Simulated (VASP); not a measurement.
# FeCO3 (R-3c) in VASP: single point with PBEsol+U

Aim: the single point of FeCO3 with PBEsol+U.

Program: VASP 6.6.1. These are calculated values, not measurements. Logs are shortened: lines on timing, memory, paths and dates and some standing lists are left out, and cuts for length are marked.

### 1 The cell of the first run

It takes space group R-3c (No. 167, trigonal). The conventional cell has a = 4.689 Å, b = 4.689 Å, c = 15.373 Å, α = 90.00°, β = 90.00°, γ = 120.00°. Within 2.8 Å of Fe (site symmetry -3) lie 6 O at 2.14 Å. Within 1.7 Å of C (site symmetry 32) lie 3 O at 1.29 Å. Within 1.7 Å of O (site symmetry 2) lie 1 C at 1.29 Å.

### 2 Single point, PBEsol+U, collinear spin, ferromagnetic start

File INCAR:

```
SYSTEM = FeCO3
ALGO = Normal
EDIFF = 1E-6
ENCUT = 520
GGA = PS
ISIF = 2
ISMEAR = 0
ISPIN = 2
LASPH = .True.
LCHARG = .False.
LDAU = .True.
LDAUJ = 0 0 0
LDAUL = 2 -1 -1
LDAUPRINT = 1
LDAUTYPE = 2
LDAUU = 5.3 0 0
LMAXMIX = 4
LORBIT = 11
LREAL = .False.
LWAVE = .False.
MAGMOM = 4 4 0 0 0 0 0 0 0 0
NBANDS = 45
NELM = 150
PREC = Accurate
SIGMA = 0.1
```

File KPOINTS:

```
k-points
0
Gamma
  6 6 6
  0 0 0
```

File POSCAR:

```
FeCO3
1.0
    2.3443500000      1.3535111036      5.1243333333
   -2.3443500000      1.3535111036      5.1243333333
    0.0000000000     -2.7070222071      5.1243333333
Fe C O
2 2 6
Direct
    0.0000000000      0.0000000000      0.0000000000
    0.5000000000      0.5000000000      0.5000000000
    0.2500000000      0.2500000000      0.2500000000
    0.7500000000      0.7500000000      0.7500000000
    0.5243000000      0.9757000000      0.2500000000
    0.2500000000      0.5243000000      0.9757000000
    0.9757000000      0.2500000000      0.5243000000
    0.4757000000      0.0243000000      0.7500000000
    0.7500000000      0.4757000000      0.0243000000
    0.0243000000      0.7500000000      0.4757000000
```

Potentials or basis: VASP PAW PBE potentials, release 64 (Fe, C, O).

Launch:

```bash
> cat potpaw_PBE.64/Fe/POTCAR potpaw_PBE.64/C/POTCAR potpaw_PBE.64/O/POTCAR > POTCAR
> mpirun -np 1 vasp_std > vasp.out
```

OUTCAR:

```text
SYSTEM = FeCO3
   EDIFF = 1E-6
   ENCUT = 520
   GGA = PS
   ISIF = 2
   ISMEAR = 0
   ISPIN = 2
   LASPH = .True.
   LORBIT = 11
   LREAL = .False.
   NELM = 150
   PREC = Accurate

 ion  position               nearest neighbor table
   1  0.000  0.000  0.000-   7 2.14  10 2.14   8 2.14   5 2.14   9 2.14   6 2.14
   2  0.500  0.500  0.500-   6 2.14   9 2.14   8 2.14   5 2.14   7 2.14  10 2.14
   3  0.250  0.250  0.250-   6 1.29   7 1.29   5 1.29
   4  0.750  0.750  0.750-   9 1.29  10 1.29   8 1.29
   5  0.524  0.976  0.250-   3 1.29   2 2.14   1 2.14
   6  0.250  0.524  0.976-   3 1.29   2 2.14   1 2.14
   7  0.976  0.250  0.524-   3 1.29   1 2.14   2 2.14
   8  0.476  0.024  0.750-   4 1.29   2 2.14   1 2.14
   9  0.750  0.476  0.024-   4 1.29   2 2.14   1 2.14
  10  0.024  0.750  0.476-   4 1.29   1 2.14   2 2.14

  LATTYP: Found a trigonal (rhomboedric) cell.
 ALAT       =     5.7954086431
 COS(alpha) =     0.6727295694

  Lattice vectors:

 A1 = (   2.3443500000,   1.3535111036,   5.1243333333)
 A2 = (  -2.3443500000,   1.3535111036,   5.1243333333)
 A3 = (   0.0000000000,  -2.7070222071,   5.1243333333)

Analysis of symmetry for initial positions (statically):
=====================================================================
 Subroutine PRICEL returns:
 Original cell was already a primitive cell.

 Routine SETGRP: Setting up the symmetry group for a
 trigonal (rhombohedral) supercell.

 Subroutine GETGRP returns: Found 12 space group operations
 (whereof  6 operations were pure point group operations)
 out of a pool of 12 trial point group operations.

The static configuration has the point symmetry S_6 .
 The point group associated with its full space group is D_3d.

Analysis of symmetry for dynamics (positions and initial velocities):
=====================================================================
 Subroutine PRICEL returns:
 Original cell was already a primitive cell.

 Routine SETGRP: Setting up the symmetry group for a
 trigonal (rhombohedral) supercell.

 Subroutine GETGRP returns: Found 12 space group operations
 (whereof  6 operations were pure point group operations)
 out of a pool of 12 trial point group operations.

The dynamic configuration has the point symmetry S_6 .
 The point group associated with its full space group is D_3d.

Analysis of structural, dynamic, and magnetic symmetry:
=====================================================================
 Subroutine PRICEL returns:
 Original cell was already a primitive cell.

 Routine SETGRP: Setting up the symmetry group for a
 trigonal (rhombohedral) supercell.

 Subroutine GETGRP returns: Found 12 space group operations
 (whereof  6 operations were pure point group operations)
 out of a pool of 12 trial point group operations.

The overall configuration has the point symmetry S_6 .
 The point group associated with its full space group is D_3d.

 Subroutine INISYM returns: Found 12 space group operations
 (whereof  6 operations are pure point group operations),
 and found     1 'primitive' translations

----------------------------------------------------------------------------------------

                                     Primitive cell

  volume of cell :      97.5602

  direct lattice vectors                    reciprocal lattice vectors
     2.344350000  1.353511104  5.124333333     0.213278734  0.123136534  0.065049112
[... 173 lines left out ...]
  o =  0.9681  v = -0.3006  0.4322 -0.0000 -0.3363 -0.7809  0.0000  0.0000  0.0000  0.0000  0.0000      0.0000  0.0000  0.0000  0.0000  0.0000  0.0000  0.0000  0.0000  0.0000  0.0000
  o =  0.9712  v = -0.0000  0.0000  1.0000 -0.0000 -0.0000  0.0000  0.0000  0.0000  0.0000  0.0000      0.0000  0.0000  0.0000  0.0000  0.0000  0.0000  0.0000  0.0000  0.0000  0.0000
  o =  1.0208  v =  0.3616  0.7975 -0.0000 -0.2532  0.4113  0.0000  0.0000  0.0000  0.0000  0.0000      0.0000  0.0000  0.0000  0.0000  0.0000  0.0000  0.0000  0.0000  0.0000  0.0000
  o =  1.0208  v = -0.4113 -0.2532 -0.0000 -0.7975  0.3616  0.0000  0.0000  0.0000  0.0000  0.0000      0.0000  0.0000  0.0000  0.0000  0.0000  0.0000  0.0000  0.0000  0.0000  0.0000

atom =   2  type =  1  l = 2

 onsite density matrix

spin component  1

  0.9839 -0.0207  0.0000  0.0125  0.0000
 -0.0207  1.0050  0.0000  0.0000  0.0125
  0.0000  0.0000  0.9712 -0.0000 -0.0000
  0.0125  0.0000 -0.0000  1.0050  0.0207
  0.0000  0.0125 -0.0000  0.0207  0.9839

spin component  2

  0.2792  0.2077 -0.0000  0.0109 -0.0000
  0.2077  0.2885 -0.0000 -0.0000  0.0109
 -0.0000 -0.0000  0.0190  0.0000 -0.0000
  0.0109 -0.0000  0.0000  0.2885 -0.2077
 -0.0000  0.0109 -0.0000 -0.2077  0.2792

 occupancies and eigenvectors

  o =  0.0190  v =  0.0000  0.0000  0.0000  0.0000  0.0000  0.0000  0.0000  1.0000  0.0000  0.0000      0.0000  0.0000  0.0000  0.0000  0.0000  0.0000  0.0000  0.0000  0.0000  0.0000
  o =  0.0758  v =  0.0000  0.0000  0.0000  0.0000  0.0000  0.6115 -0.5782  0.0000 -0.3931 -0.3706      0.0000  0.0000  0.0000  0.0000  0.0000  0.0000  0.0000  0.0000  0.0000  0.0000
  o =  0.0758  v =  0.0000  0.0000  0.0000  0.0000  0.0000 -0.3706  0.3931  0.0000 -0.5782 -0.6115      0.0000  0.0000  0.0000  0.0000  0.0000  0.0000  0.0000  0.0000  0.0000  0.0000
  o =  0.4919  v =  0.0000  0.0000  0.0000  0.0000  0.0000 -0.5778 -0.6111  0.0000  0.3712 -0.3936      0.0000  0.0000  0.0000  0.0000  0.0000  0.0000  0.0000  0.0000  0.0000  0.0000
  o =  0.4919  v =  0.0000  0.0000  0.0000  0.0000  0.0000  0.3936  0.3712  0.0000  0.6111 -0.5778      0.0000  0.0000  0.0000  0.0000  0.0000  0.0000  0.0000  0.0000  0.0000  0.0000
  o =  0.9681  v =  0.7809  0.3362  0.0000 -0.4322  0.3006  0.0000  0.0000  0.0000  0.0000  0.0000      0.0000  0.0000  0.0000  0.0000  0.0000  0.0000  0.0000  0.0000  0.0000  0.0000
  o =  0.9681  v = -0.3006 -0.4322  0.0000 -0.3362  0.7809  0.0000  0.0000  0.0000  0.0000  0.0000      0.0000  0.0000  0.0000  0.0000  0.0000  0.0000  0.0000  0.0000  0.0000  0.0000
  o =  0.9712  v =  0.0000  0.0000  1.0000  0.0000 -0.0000  0.0000  0.0000  0.0000  0.0000  0.0000      0.0000  0.0000  0.0000  0.0000  0.0000  0.0000  0.0000  0.0000  0.0000  0.0000
  o =  1.0208  v =  0.3616 -0.7975  0.0000 -0.2532 -0.4113  0.0000  0.0000  0.0000  0.0000  0.0000      0.0000  0.0000  0.0000  0.0000  0.0000  0.0000  0.0000  0.0000  0.0000  0.0000
  o =  1.0208  v = -0.4113  0.2532  0.0000 -0.7975 -0.3616  0.0000  0.0000  0.0000  0.0000  0.0000      0.0000  0.0000  0.0000  0.0000  0.0000  0.0000  0.0000  0.0000  0.0000  0.0000

 number of electron      59.9999997 magnetization       7.9999824

 Free energy of the ion-electron system (eV)
  ---------------------------------------------------
  ext. energy  EPLUGINS =         0.00000000
  ---------------------------------------------------
  free energy    TOTEN  =       -75.81093346 eV

  energy without entropy =      -75.78024901  energy(sigma->0) =      -75.79559123

 E-fermi :   4.6862     XC(G=0): -11.1153

 val. band max:        4.6842039197   @ k =   0.5000   0.5000   0.5000
 cond. band min:       4.6997297395   @ k =   0.3333   0.3333   0.1667
 fundamental gap:      0.0155258198
 Fermi energy:         4.6862248547

 spin component 1

 k-point     1 :       0.0000    0.0000    0.0000
  band No.  band energies     occupation
      1     -20.3028      1.00000
      2     -19.8330      1.00000
      3     -16.8979      1.00000
      4     -16.8979      1.00000
      5     -16.6687      1.00000
      6     -16.6687      1.00000
[... 2153 lines left out ...]
     41      13.3430      0.00000
     42      13.9822      0.00000

 [... further k-points ...]

 [bands above 42 left out]

------------------------ aborting loop because EDIFF is reached ----------------------------------------

  FORCE on cell =-STRESS in cart. coord.  units (eV):
  Direction    XX          YY          ZZ          XY          YZ          ZX
  --------------------------------------------------------------------------------------
  -------------------------------------------------------------------------------------
  Total        1.2469163      1.2469163     -2.4454174      0.0000000     -0.0000000      0.0000000
  in kB       20.4774087     20.4774087    -40.1597205      0.0000000     -0.0000000      0.0000000
  external PRESSURE =       0.2650323 kB  Pullay stress =       0.0000000 kB

 VOLUME and BASIS-vectors are now :
 -----------------------------------------------------------------------------
  energy-cutoff  :      520.00
  volume of cell :       97.56
      direct lattice vectors                 reciprocal lattice vectors
     2.344350000  1.353511104  5.124333333     0.213278734  0.123136534  0.065049112
    -2.344350000  1.353511104  5.124333333    -0.213278734  0.123136534  0.065049112
     0.000000000 -2.707022207  5.124333333     0.000000000 -0.246273069  0.065049112

 POSITION                                       TOTAL-FORCE (eV/Angst)
 -----------------------------------------------------------------------------------
      0.00000      0.00000      0.00000         0.000000      0.000000     -0.000000
      0.00000      0.00000      7.68650         0.000000      0.000000     -0.000000
      0.00000      0.00000      3.84325         0.000000      0.000000     -0.000000
      0.00000      0.00000     11.52975         0.000000      0.000000     -0.000000
     -1.05824      1.35351      8.96758         0.571525      0.000000      0.000000
     -0.64306     -1.59322      8.96758        -0.285762      0.494955     -0.000000
      1.70129      0.23971      8.96758        -0.285762     -0.494955     -0.000000
      1.05824     -1.35351      6.40542        -0.571525      0.000000     -0.000000
      0.64306      1.59322      6.40542         0.285762     -0.494955     -0.000000
     -1.70129     -0.23971      6.40542         0.285762      0.494955     -0.000000
 -----------------------------------------------------------------------------------
    total drift:                               -0.000000      0.000000     -0.000000

  FREE ENERGIE OF THE ION-ELECTRON SYSTEM (eV)
  ---------------------------------------------------
  free  energy   TOTEN  =       -75.8109334552 eV

  energy  without entropy=      -75.7802490136  energy(sigma->0) =      -75.79559123

 total charge

# of ion       s       p       d       tot
------------------------------------------
    1        0.262   0.327   6.082   6.670
    2        0.262   0.327   6.082   6.670
    3        0.854   1.715   0.000   2.570
    4        0.854   1.715   0.000   2.570
    5        1.558   3.595   0.000   5.154
    6        1.558   3.595   0.000   5.154
    7        1.558   3.595   0.000   5.154
    8        1.558   3.595   0.000   5.154
    9        1.558   3.595   0.000   5.154
   10        1.558   3.595   0.000   5.154
--------------------------------------------------
tot         11.583  25.657  12.163  49.403

 magnetization (x)

# of ion       s       p       d       tot
------------------------------------------
    1        0.019   0.018   3.787   3.825
    2        0.019   0.018   3.787   3.825
    3        0.001   0.012   0.000   0.012
    4        0.001   0.012   0.000   0.012
    5        0.006   0.040   0.000   0.046
    6        0.006   0.040   0.000   0.046
    7        0.006   0.040   0.000   0.046
    8        0.006   0.040   0.000   0.046
    9        0.006   0.040   0.000   0.046
   10        0.006   0.040   0.000   0.046
--------------------------------------------------
tot          0.074   0.302   7.575   7.951
```

Wall time 12 min (1 thread of Intel Xeon Platinum 8375C at 2.90GHz (Ice Lake), shared host); peak memory 0.51 GiB.

Results:

```
Free energy                                           : -75.8109 eV
Pressure                                              : 0.0 GPa
Largest force                                         : 0.572 eV/Å
Band gap on the k mesh                                : zero (filled and empty bands touch)
Net moment                                            : 8.00 μB per cell
Site moments                                          : Fe +3.83; C +0.01; O +0.05 μB
Valence electrons inside the program's atomic spheres : Fe 6.67; C 2.57; O 5.15
```

Forces in eV/Å, atoms in the order of the input:
```
Fe   0.000  0.000  0.000
Fe   0.000  0.000  0.000
C    0.000  0.000  0.000
C    0.000  0.000  0.000
O    0.572  0.000  0.000
O   -0.286  0.495  0.000
O   -0.286 -0.495  0.000
O   -0.572  0.000  0.000
O    0.286 -0.495  0.000
O    0.286  0.495  0.000
```

Eigenvalues of the final occupation matrices:
```
    site  spin  trace               eigenvalues
site 1 d     1   4.95  0.97 0.97 0.97 1.02 1.02
site 1 d     2   1.15  0.02 0.08 0.08 0.49 0.49
site 2 d     1   4.95  0.97 0.97 0.97 1.02 1.02
site 2 d     2   1.15  0.02 0.08 0.08 0.49 0.49
```

Caveat: the stress differs along the axes, from -4 to 2 GPa; the PAW data sets were made with another functional, which shifts forces and pressure a little; the run started ferromagnetic, and an antiferromagnetic order may lie lower in energy. The state reached can hang on the start; a lower one may exist.
